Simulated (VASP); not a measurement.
# NaB2Pt6 (a cell with a defect) in VASP: a series of runs

Runs on NaB2Pt6 (a cell with a defect). Level: PBE. Tasks: single point.

Program: VASP 6.6.1. These are calculated values, not measurements. Logs are shortened: lines on timing, memory, paths and dates and some standing lists are left out, and cuts for length are marked.

**1. The crystal as given**

The cell holds a defect, 9 atoms: a = 5.491 Å, b = 5.491 Å, c = 5.449 Å, α = 90.00°, β = 90.00°, γ = 60.00°.

**2. Single point, PBE**

Contents of INCAR:

```
ALGO     = Normal         # electronic algorithm
EDIFF    = 1E-6           # SCF threshold, eV
ENCUT    = 520            # plane-wave cutoff, eV
GGA      = PE             # functional
ISIF     = 2              # what is computed and relaxed
ISMEAR   = 0              # smearing method
LASPH    = T              # aspherical terms in the spheres
LCHARG   = F              # write CHGCAR
LREAL    = F              # projectors in reciprocal space
LWAVE    = F              # write WAVECAR
NBANDS   = 46             # bands
NELM     = 100            # most SCF steps
PREC     = Accurate       # precision mode
SIGMA    = 0.1            # smearing width, eV
```

Contents of KPOINTS:

```
k-points
0
Gamma
  3 3 3
```

Contents of POSCAR:

```
NaB2Pt6
1.0
    2.7455460000      4.7554220000      0.0000000000
   -2.7455460000      4.7554220000      0.0000000000
    0.0000000000      0.0000000000      5.4485260000
B Pt Na
2 6 1
Direct
    0.3356125488      0.3301258441      0.4979822066
    0.6689459522      0.6634592476      0.4979816560
    0.5022791454      0.4967924407      0.2402229520
    0.5022790684     -0.0032072720      0.2402229520
    0.0022787811      0.4967928049      0.2402229520
    0.0022788581      0.4967925177      0.7606670134
    0.5022788581     -0.0032074823      0.7606670134
    0.5022792223      0.4967921535      0.7606670134
    0.0022793275     -0.0032077414     -0.4192117281
```

Potentials or basis: VASP PAW PBE potentials, release 64 (B, Pt, Na_pv).

On the command line:

```console
> cat potpaw_PBE.64/B/POTCAR potpaw_PBE.64/Pt/POTCAR potpaw_PBE.64/Na_pv/POTCAR > POTCAR
> mpirun -np 1 vasp_std > vasp.out
```

OUTCAR:

```text
EDIFF = 1E-6
   ENCUT = 520
   GGA = PE
   ISIF = 2
   ISMEAR = 0
   LASPH = T
   LREAL = F
   NELM = 100
   PREC = Accurate

 ion  position               nearest neighbor table
   1  0.336  0.330  0.498-   3 2.12   4 2.12   5 2.12   8 2.14   7 2.14   6 2.14
   2  0.669  0.663  0.498-   5 2.12   3 2.12   4 2.12   6 2.14   7 2.14   8 2.14
   3  0.502  0.497  0.240-   2 2.12   1 2.12   8 2.61   4 2.75   5 2.75   5 2.75   4 2.75   8 2.84

   4  0.502  0.997  0.240-   2 2.12   1 2.12   7 2.61   3 2.75   5 2.75   3 2.75   5 2.75   7 2.84

   5  0.002  0.497  0.240-   2 2.12   1 2.12   6 2.61   3 2.75   4 2.75   3 2.75   4 2.75   6 2.84

   6  0.002  0.497  0.761-   2 2.14   1 2.14   5 2.61   8 2.75   8 2.75   7 2.75   7 2.75   5 2.84
                             9 2.92   9 2.92
   7  0.502  0.997  0.761-   1 2.14   2 2.14   4 2.61   8 2.75   8 2.75   6 2.75   6 2.75   4 2.84
                             9 2.92   9 2.92
   8  0.502  0.497  0.761-   1 2.14   2 2.14   3 2.61   6 2.75   7 2.75   7 2.75   6 2.75   3 2.84
                             9 2.92   9 2.92
   9  0.002  0.997  0.581-   7 2.92   6 2.92   6 2.92   8 2.92   8 2.92   7 2.92

  LATTYP: Found a hexagonal cell.
 ALAT       =     5.4910892577
 C/A-ratio  =     0.9922486677

  Lattice vectors:

 A1 = (   2.7455460000,  -4.7554220000,   0.0000000000)
 A2 = (   2.7455460000,   4.7554220000,   0.0000000000)
 A3 = (   0.0000000000,   0.0000000000,   5.4485260000)

Analysis of symmetry for initial positions (statically):
=====================================================================
 Subroutine PRICEL returns:
 Original cell was already a primitive cell.

 Routine SETGRP: Setting up the symmetry group for a
 hexagonal supercell.

 Subroutine GETGRP returns: Found 12 space group operations
 (whereof  1 operations were pure point group operations)
 out of a pool of 24 trial point group operations.

The static configuration has the point symmetry C_1 .
 The point group associated with its full space group is C_6v.

Analysis of symmetry for dynamics (positions and initial velocities):
=====================================================================
 Subroutine PRICEL returns:
 Original cell was already a primitive cell.

 Routine SETGRP: Setting up the symmetry group for a
 hexagonal supercell.

 Subroutine GETGRP returns: Found 12 space group operations
 (whereof  1 operations were pure point group operations)
 out of a pool of 24 trial point group operations.

The dynamic configuration has the point symmetry C_1 .
 The point group associated with its full space group is C_6v.

 Subroutine INISYM returns: Found 12 space group operations
 (whereof  1 operations are pure point group operations),
 and found     1 'primitive' translations

----------------------------------------------------------------------------------------

                                     Primitive cell

  volume of cell :     142.2744

  direct lattice vectors                    reciprocal lattice vectors
     2.745546000  4.755422000  0.000000000     0.182113139  0.105143140  0.000000000
    -2.745546000  4.755422000  0.000000000    -0.182113139  0.105143140  0.000000000
     0.000000000  0.000000000  5.448526000     0.000000000  0.000000000  0.183535877

  length of vectors
     5.491089258  5.491089258  5.448526000     0.210286175  0.210286175  0.183535877

  position of ions in fractional coordinates (direct lattice)
     0.335612549  0.330125844  0.497982207
     0.668945952  0.663459248  0.497981656
     0.502279145  0.496792441  0.240222952
     0.502279068  0.996792728  0.240222952
     0.002278781  0.496792805  0.240222952
     0.002278858  0.496792518  0.760667013
     0.502278858  0.996792518  0.760667013
     0.502279222  0.496792154  0.760667013
     0.002279327  0.996792259  0.580788272

  ion indices of the primitive-cell ions
   primitive index   ion index
                 1           1
                 2           2
                 3           3
                 4           4
                 5           5
                 6           6
                 7           7
                 8           8
                 9           9

----------------------------------------------------------------------------------------

 KPOINTS: k-points

Automatic generation of k-mesh.
 Grid dimensions read from file:
 generate k-points for:    3    3    3

 Generating k-lattice:

  Cartesian coordinates                     Fractional coordinates (reciprocal lattice)
     0.060704380  0.035047713  0.000000000     0.333333333  0.000000000  0.000000000
    -0.060704380  0.035047713  0.000000000     0.000000000  0.333333333  0.000000000
     0.000000000  0.000000000  0.061178626     0.000000000  0.000000000  0.333333333

  Length of vectors
     0.070095392  0.070095392  0.061178626

  Shift w.r.t. Gamma in fractional coordinates (k-lattice)
     0.000000000  0.000000000  0.000000000

 Subroutine IBZKPT returns following result:
 ===========================================

 Found      6 irreducible k-points:

 Following reciprocal coordinates:
            Coordinates               Weight
  0.000000  0.000000  0.000000      1.000000
  0.333333  0.000000  0.000000      6.000000
 -0.333333  0.333333  0.000000      2.000000
  0.000000  0.000000  0.333333      2.000000
  0.333333  0.000000  0.333333     12.000000
 -0.333333  0.333333  0.333333      4.000000
   k-points           NKPTS =      6   k-points in BZ     NKDIM =      6   number of bands    NBANDS=     46
   number of dos      NEDOS =    301   number of ions     NIONS =      9
   total plane-waves  NPLWV =  74088
   dimension x,y,z NGX =    42 NGY =   42 NGZ =   42
   dimension x,y,z NGXF=    84 NGYF=   84 NGZF=   84
   ions per type =               2   6   1
   NGX,Y,Z   is equivalent  to a cutoff of  12.72, 12.72, 12.82 a.u.
   NGXF,Y,Z  is equivalent  to a cutoff of  25.43, 25.43, 25.63 a.u.
 SYSTEM =  unknown system
   PREC   = accura    normal or accurate (medium, high low for compatibility)
   ISTART =      0    job   : 0-new  1-cont  2-samecut
   ICHARG =      2    charge: 1-file 2-atom 10-const
   ISPIN  =      1    spin polarized calculation?
   LNONCOLLINEAR =      F non collinear calculations
   LSORBIT =      F    spin-orbit coupling
   LASPH  =      T    aspherical Exc in radial PAW
   ENCUT  =  520.0 eV  38.22 Ry    6.18 a.u.  10.21 10.21 10.13*2*pi/ulx,y,z
   NELM   =    100;   NELMIN=  2; NELMDL= -5     # of ELM steps
   EDIFF  = 0.1E-05   stopping-criterion for ELM
   LREAL  =      F    real-space projection
   EDIFFG = 0.1E-04   stopping-criterion for IOM
   NSW    =      0    number of steps for IOM
   IBRION =     -1    ionic relax: 0-MD 1-quasi-New 2-CG
   NFREE  =      0    steps in history (QN), initial steepest desc. (CG)
   ISIF   =      2    stress and relaxation
   ISYM   =      2    0-nonsym 1-usesym 2-fastsym
   POTIM  = 0.5000    time-step for ionic-motion
   TEBEG  =    0.0;   TEEND  =   0.0 temperature during run
   PSTRESS=    0.0 pullay stress
   NELECT =      73.0000    total number of electrons
   NUPDOWN=      -1.0000    fix difference up-down
   EMIN   =  10.00;   EMAX   =-10.00  energy-range for DOS
   EFERMI =   0.00;   METHOD = LEGACY
   ISMEAR =     0;   SIGMA  =   0.10  broadening in eV -4-tet -1-fermi 0-gaus
   EFERMI_NEDOS =   21; number of points for ismear=-14 and -15
   IALGO  =     38    algorithm
   IMIX   =      4    mixing-type and parameters
     AMIX     =   0.40;   BMIX     =  1.00
     AMIX_MAG =   1.60;   BMIX_MAG =  1.00
  volume/ion in A,a.u.               =      15.81       106.68
  Fermi-wavevector in a.u.,A,eV,Ry     =   1.310610  2.476694 23.370712  1.717699
  Thomas-Fermi vector in A             =   2.441129
   LORBIT       =      0    0 simple, 1 ext, 2 COOP (PROOUT), +10 PAW based schemes
   GGA     = PE    functional components
   LHFCALC =     F    Hartree Fock is set to
   AEXX    =    0.0000 exact exchange contribution
   IVDW    =     0    specifies the selected vdW correction
   LEPSILON=     F    determine dielectric tensor
   LRPA    =     F    only Hartree local field effects (RPA)
 non-spin polarized calculation
 Gauss-broadening in eV      SIGMA  =   0.10
  energy-cutoff  :      520.00
  volume of cell :      142.27
 maximum number of plane-waves:      3838
 NGX is ok and might be reduce to    42
   NGX = 21   NGY = 21   NGZ = 21

 number of electron      73.0000007 magnetization

 Free energy of the ion-electron system (eV)
  ---------------------------------------------------
  ext. energy  EPLUGINS =         0.00000000
  ---------------------------------------------------
  free energy    TOTEN  =       -54.50069030 eV

  energy without entropy =      -54.49238860  energy(sigma->0) =      -54.49653945

 E-fermi :   7.3962     XC(G=0): -11.4989

 val. band max:        6.8016055924   @ k =   0.3333   0.0000   0.0000
 cond. band min:       7.4200019274   @ k =  -0.3333   0.3333   0.3333
 fundamental gap:      0.6183963350
 Fermi energy:         7.3962450549

 k-point     1 :       0.0000    0.0000    0.0000
  band No.  band energies     occupation
      1     -15.8437      2.00000
      2     -15.8437      2.00000
      3     -15.8251      2.00000
      4      -4.0049      2.00000
      5      -2.1326      2.00000
      6      -1.1119      2.00000
[... 38 lines left out ...]
     45      12.9977      0.00000
     46      12.9977      0.00000

 k-point     2 :       0.3333    0.0000    0.0000
  band No.  band energies     occupation
      1     -15.8460      2.00000
      2     -15.8445      2.00000
      3     -15.8244      2.00000
      4      -3.4551      2.00000
      5      -2.2657      2.00000
      6      -0.3530      2.00000
[... 38 lines left out ...]
     45      12.0591      0.00000
     46      12.8711      0.00000

 k-point     3 :      -0.3333    0.3333    0.0000
  band No.  band energies     occupation
      1     -15.8460      2.00000
      2     -15.8460      2.00000
      3     -15.8241      2.00000
      4      -2.7576      2.00000
      5      -2.7576      2.00000
      6       0.3356      2.00000
[... 38 lines left out ...]
     45      12.5800      0.00000
     46      12.8177      0.00000

 k-point     4 :       0.0000    0.0000    0.3333
  band No.  band energies     occupation
      1     -15.8437      2.00000
      2     -15.8437      2.00000
      3     -15.8253      2.00000
      4      -3.6385      2.00000
      5      -1.9068      2.00000
      6      -1.5271      2.00000
[... 38 lines left out ...]
     45      11.6587      0.00000
     46      11.6587      0.00000

 k-point     5 :       0.3333    0.0000    0.3333
  band No.  band energies     occupation
      1     -15.8459      2.00000
      2     -15.8444      2.00000
      3     -15.8246      2.00000
      4      -3.1467      2.00000
      5      -2.1028      2.00000
      6      -0.7280      2.00000
[... 38 lines left out ...]
     45      13.3222      0.00000
     46      13.4350      0.00000

 k-point     6 :      -0.3333    0.3333    0.3333
  band No.  band energies     occupation
      1     -15.8459      2.00000
      2     -15.8459      2.00000
      3     -15.8242      2.00000
      4      -2.5466      2.00000
      5      -2.5466      2.00000
      6       0.4969      2.00000
[... 38 lines left out ...]
     45      13.2090      0.00000
     46      13.9763      0.00000

------------------------ aborting loop because EDIFF is reached ----------------------------------------

  FORCE on cell =-STRESS in cart. coord.  units (eV):
  Direction    XX          YY          ZZ          XY          YZ          ZX
  --------------------------------------------------------------------------------------
  -------------------------------------------------------------------------------------
  Total        5.0888841      5.0888773      2.5263314      0.0000000     -0.0000000      0.0000000
  in kB       57.3068230     57.3067467     28.4494645      0.0000000     -0.0000000      0.0000000
  external PRESSURE =      47.6876781 kB  Pullay stress =       0.0000000 kB

 VOLUME and BASIS-vectors are now :
 -----------------------------------------------------------------------------
  energy-cutoff  :      520.00
  volume of cell :      142.27
      direct lattice vectors                 reciprocal lattice vectors
     2.745546000  4.755422000  0.000000000     0.182113139  0.105143140  0.000000000
    -2.745546000  4.755422000  0.000000000    -0.182113139  0.105143140  0.000000000
     0.000000000  0.000000000  5.448526000     0.000000000  0.000000000  0.183535877

 POSITION                                       TOTAL-FORCE (eV/Angst)
 -----------------------------------------------------------------------------------
      0.01506      3.16587      2.71327        -0.000000      0.000000      0.043559
      0.01506      6.33615      2.71327        -0.000000     -0.000000      0.043559
      0.01506      4.75101      1.30886         0.000000     -0.000000      0.052385
     -1.35771      7.12872      1.30886         0.000000      0.000000      0.052385
     -1.35771      2.37330      1.30886        -0.000000      0.000000      0.052385
     -1.35771      2.37330      4.14451        -0.000000      0.000000      0.083011
     -1.35771      7.12872      4.14451        -0.000000     -0.000000      0.083011
      0.01506      4.75101      4.14451         0.000000     -0.000000      0.083011
     -2.73048      4.75101      3.16444         0.000000      0.000000     -0.493307
 -----------------------------------------------------------------------------------
    total drift:                                0.002375      0.000185     -0.000042

  FREE ENERGIE OF THE ION-ELECTRON SYSTEM (eV)
  ---------------------------------------------------
  free  energy   TOTEN  =       -54.5006903036 eV

  energy  without entropy=      -54.4923886046  energy(sigma->0) =      -54.49653945
```

Run time: 27 s. Hardware: 1 thread of Intel Xeon 6975P-C (Granite Rapids), shared host; peak memory 0.26 GiB.

What came out:

| Item | Value |
| --- | --- |
| Free energy | -54.5007 eV |
| Pressure | 4.8 GPa |
| Largest force | 0.493 eV/Å |
| Band gap on the k mesh | none (metal or under the smearing width) |

Forces on the atoms (eV/Å):
```
B    0.000  0.000  0.044
B    0.000  0.000  0.044
Pt   0.000  0.000  0.052
Pt   0.000  0.000  0.052
Pt   0.000  0.000  0.052
Pt   0.000  0.000  0.083
Pt   0.000  0.000  0.083
Pt   0.000  0.000  0.083
Na   0.000  0.000 -0.493
```

Stress tensor (GPa, compression positive):
```
5.73 0.00 0.00
0.00 5.73 0.00
0.00 0.00 2.84
```

Levels at points of the mesh, in eV from the Fermi level:
| k point | band 33 | band 34 | band 35 | band 36 | band 37 | band 38 | band 39 | band 40 |
| --- | --- | --- | --- | --- | --- | --- | --- | --- |
| (0.00, 0.00, 0.00) | 0.17 | 0.19 | 0.19 | 0.37 | 0.52 | 0.52 | 0.74 | 0.74 |

Caveat: the k mesh is coarse (spacing up to 0.44 Å⁻¹), so the values aren't converged.

(Part 1 of 2 ends here.)
